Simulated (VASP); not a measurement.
# YbTl3 (Pm-3m) in VASP: single point with LDA

Aim: the single point of YbTl3 with LDA.

All numbers are computed with VASP 6.6.1; they aren't measurements. Logs are shortened: lines on timing, memory, paths and dates and some standing lists are left out, and cuts for length are marked.

## 1. The cell of the first run

It takes space group Pm-3m (No. 221, cubic). The conventional cell has a = 4.860 Å, b = 4.860 Å, c = 4.860 Å, α = 90.00°, β = 90.00°, γ = 90.00°. Yb (site symmetry m-3m) has 12 Tl at 3.44 Å within 4.5 Å. Within 4.5 Å of Tl (site symmetry 4/mmm) lie 4 Yb at 3.44 Å and 8 Tl at 3.44 Å.

## 2. Single point, LDA

Input file INCAR:

```
SYSTEM = YbTl3
ALGO = Normal
EDIFF = 1E-6
ENCUT = 520
GGA = CA
ISIF = 2
ISMEAR = 1
LASPH = .True.
LCHARG = .False.
LREAL = .False.
LWAVE = .False.
NBANDS = 40
NELM = 80
PREC = Accurate
SIGMA = 0.1
```

Input file KPOINTS:

```
k-points
0
Gamma
  5 5 5
  0 0 0
```

Input file POSCAR:

```
YbTl3
1.0
    4.8595360000      0.0000000000      0.0000000000
    0.0000000000      4.8595360000      0.0000000000
    0.0000000000      0.0000000000      4.8595360000
Yb Tl
1 3
Direct
    0.0000000000      0.0000000000      0.0000000000
    0.0000000000      0.5000000000      0.5000000000
    0.5000000000      0.0000000000      0.5000000000
    0.5000000000      0.5000000000      0.0000000000
```

Potentials or basis: VASP PAW PBE potentials, release 64 (Yb, Tl_d).

On the command line:

```console
$ cat potpaw_PBE.64/Yb/POTCAR potpaw_PBE.64/Tl_d/POTCAR > POTCAR
$ mpirun -np 1 vasp_std > vasp.out
```

OUTCAR:

```text
SYSTEM = YbTl3
   EDIFF = 1E-6
   ENCUT = 520
   GGA = CA
   ISIF = 2
   ISMEAR = 1
   LASPH = .True.
   LREAL = .False.
   NELM = 80
   PREC = Accurate

 ion  position               nearest neighbor table
   1  0.000  0.000  0.000-   2 3.44   3 3.44   4 3.44   2 3.44   3 3.44   2 3.44   4 3.44   2 3.44
                             3 3.44   4 3.44   3 3.44   4 3.44
   2  0.000  0.500  0.500-   1 3.44   3 3.44   4 3.44   1 3.44   4 3.44   1 3.44   3 3.44   1 3.44
                             3 3.44   4 3.44   4 3.44   3 3.44
   3  0.500  0.000  0.500-   1 3.44   2 3.44   4 3.44   1 3.44   4 3.44   2 3.44   4 3.44   4 3.44
                             1 3.44   2 3.44   1 3.44   2 3.44
   4  0.500  0.500  0.000-   1 3.44   2 3.44   3 3.44   2 3.44   3 3.44   1 3.44   3 3.44   3 3.44
                             1 3.44   2 3.44   2 3.44   1 3.44

  LATTYP: Found a simple cubic cell.
 ALAT       =     4.8595360000

  Lattice vectors:

 A1 = (   4.8595360000,   0.0000000000,   0.0000000000)
 A2 = (   0.0000000000,   4.8595360000,   0.0000000000)
 A3 = (   0.0000000000,   0.0000000000,   4.8595360000)

Analysis of symmetry for initial positions (statically):
=====================================================================
 Subroutine PRICEL returns:
 Original cell was already a primitive cell.

 Routine SETGRP: Setting up the symmetry group for a
 simple cubic supercell.

 Subroutine GETGRP returns: Found 48 space group operations
 (whereof 48 operations were pure point group operations)
 out of a pool of 48 trial point group operations.

The static configuration has the point symmetry O_h .

Analysis of symmetry for dynamics (positions and initial velocities):
=====================================================================
 Subroutine PRICEL returns:
 Original cell was already a primitive cell.

 Routine SETGRP: Setting up the symmetry group for a
 simple cubic supercell.

 Subroutine GETGRP returns: Found 48 space group operations
 (whereof 48 operations were pure point group operations)
 out of a pool of 48 trial point group operations.

The dynamic configuration has the point symmetry O_h .

 Subroutine INISYM returns: Found 48 space group operations
 (whereof 48 operations are pure point group operations),
 and found     1 'primitive' translations

[... 79 lines left out ...]
   LSORBIT =      F    spin-orbit coupling
   LASPH  =      T    aspherical Exc in radial PAW
   ENCUT  =  520.0 eV  38.22 Ry    6.18 a.u.   9.04  9.04  9.04*2*pi/ulx,y,z
   NELM   =     80;   NELMIN=  2; NELMDL= -5     # of ELM steps
   EDIFF  = 0.1E-05   stopping-criterion for ELM
   LREAL  =      F    real-space projection
   EDIFFG = 0.1E-04   stopping-criterion for IOM
   NSW    =      0    number of steps for IOM
   IBRION =     -1    ionic relax: 0-MD 1-quasi-New 2-CG
   NFREE  =      0    steps in history (QN), initial steepest desc. (CG)
   ISIF   =      2    stress and relaxation
   ISYM   =      2    0-nonsym 1-usesym 2-fastsym
   POTIM  = 0.5000    time-step for ionic-motion
   TEBEG  =    0.0;   TEEND  =   0.0 temperature during run
   PSTRESS=    0.0 pullay stress
   NELECT =      63.0000    total number of electrons
   NUPDOWN=      -1.0000    fix difference up-down
   EMIN   =  10.00;   EMAX   =-10.00  energy-range for DOS
   EFERMI =   0.00;   METHOD = LEGACY
   ISMEAR =     1;   SIGMA  =   0.10  broadening in eV -4-tet -1-fermi 0-gaus
   EFERMI_NEDOS =   21; number of points for ismear=-14 and -15
   IALGO  =     38    algorithm
   IMIX   =      4    mixing-type and parameters
     AMIX     =   0.40;   BMIX     =  1.00
     AMIX_MAG =   1.60;   BMIX_MAG =  1.00
  volume/ion in A,a.u.               =      28.69       193.61
  Fermi-wavevector in a.u.,A,eV,Ry     =   1.340480  2.533139 24.448112  1.796886
  Thomas-Fermi vector in A             =   2.468789
   LORBIT       =      0    0 simple, 1 ext, 2 COOP (PROOUT), +10 PAW based schemes
   GGA     = CA    functional components
   LHFCALC =     F    Hartree Fock is set to
   AEXX    =    0.0000 exact exchange contribution
   IVDW    =     0    specifies the selected vdW correction
   LEPSILON=     F    determine dielectric tensor
   LRPA    =     F    only Hartree local field effects (RPA)
 non-spin polarized calculation
 Methfessel and Paxton  Order N= 1 SIGMA  =   0.10
  energy-cutoff  :      520.00
  volume of cell :      114.76
 maximum number of plane-waves:      3100
   NGX = 19   NGY = 19   NGZ = 19

 number of electron      63.0000017 magnetization

 Free energy of the ion-electron system (eV)
  ---------------------------------------------------
  ext. energy  EPLUGINS =         0.00000000
  ---------------------------------------------------
  free energy    TOTEN  =       -14.09471437 eV

  energy without entropy =      -14.15049817  energy(sigma->0) =      -14.11330897

 E-fermi :   5.0392     XC(G=0): -10.5742

 val. band max:        4.9879451167   @ k =   0.0000   0.0000   0.0000
 cond. band min:       5.0512918365   @ k =   0.2000   0.0000   0.0000
 fundamental gap:      0.0633467198
 Fermi energy:         5.0391724534

 k-point     1 :       0.0000    0.0000    0.0000
  band No.  band energies     occupation
      1     -46.2044      2.00000
      2     -18.7557      2.00000
      3     -18.7557      2.00000
      4     -18.7557      2.00000
      5      -6.5621      2.00000
      6      -6.5461      2.00000
[... 419 lines left out ...]
     39      10.0973      0.00000
     40      12.3223      0.00000

------------------------ aborting loop because EDIFF is reached ----------------------------------------

  FORCE on cell =-STRESS in cart. coord.  units (eV):
  Direction    XX          YY          ZZ          XY          YZ          ZX
  --------------------------------------------------------------------------------------
  -------------------------------------------------------------------------------------
  Total       -4.3803973     -4.3803973     -4.3803973     -0.0000000     -0.0000000      0.0000000
  in kB      -61.1560848    -61.1560848    -61.1560848     -0.0000000     -0.0000000      0.0000000
  external PRESSURE =     -61.1560848 kB  Pullay stress =       0.0000000 kB

 VOLUME and BASIS-vectors are now :
 -----------------------------------------------------------------------------
  energy-cutoff  :      520.00
  volume of cell :      114.76
      direct lattice vectors                 reciprocal lattice vectors
     4.859536000  0.000000000  0.000000000     0.205780963  0.000000000  0.000000000
     0.000000000  4.859536000  0.000000000     0.000000000  0.205780963  0.000000000
     0.000000000  0.000000000  4.859536000     0.000000000  0.000000000  0.205780963

 POSITION                                       TOTAL-FORCE (eV/Angst)
 -----------------------------------------------------------------------------------
      0.00000      0.00000      0.00000         0.000000      0.000000      0.000000
      0.00000      2.42977      2.42977         0.000000      0.000000      0.000000
      2.42977      0.00000      2.42977         0.000000      0.000000      0.000000
      2.42977      2.42977      0.00000         0.000000      0.000000      0.000000
 -----------------------------------------------------------------------------------
    total drift:                                0.000000      0.000000      0.000000

  FREE ENERGIE OF THE ION-ELECTRON SYSTEM (eV)
  ---------------------------------------------------
  free  energy   TOTEN  =       -14.0947143714 eV

  energy  without entropy=      -14.1504981659  energy(sigma->0) =      -14.11330897
```

stdout:

```text
POSCAR found type information on POSCAR YbTl
 POSCAR found :  2 types and       4 ions
 scaLAPACK will be used
 -----------------------------------------------------------------------------
|                                                                             |
|                                                                             |
|     You enforced a specific xc type in the INCAR file but a different       |
|     I HOPE YOU KNOW WHAT YOU ARE DOING!                                     |
|                                                                             |
 -----------------------------------------------------------------------------

 LDA part: xc-table for (Slater(with rela. corr.)+CA(PZ))
 , standard interpolation
 POSCAR, INCAR and KPOINTS ok, starting setup
 FFT: planning ... GRIDC
 FFT: planning ... GRID_SOFT
 FFT: planning ... GRID
 WAVECAR not read
 entering main loop
```

It took 62 s on 1 thread of Intel Xeon Platinum 8488C (Sapphire Rapids), shared host; peak memory 0.19 GiB.

Results:

```
Free energy : -14.0947 eV
Pressure    : -6.1 GPa
```

Caveat: the PAW data sets were made with another functional, which shifts forces and pressure a little; spin-orbit coupling is left out, which moves the levels of the heavy elements; without U or exact exchange the f levels are misplaced, which can shift volumes. Spin polarisation is off, so any magnetic state and its effect on volume and gap are missing.
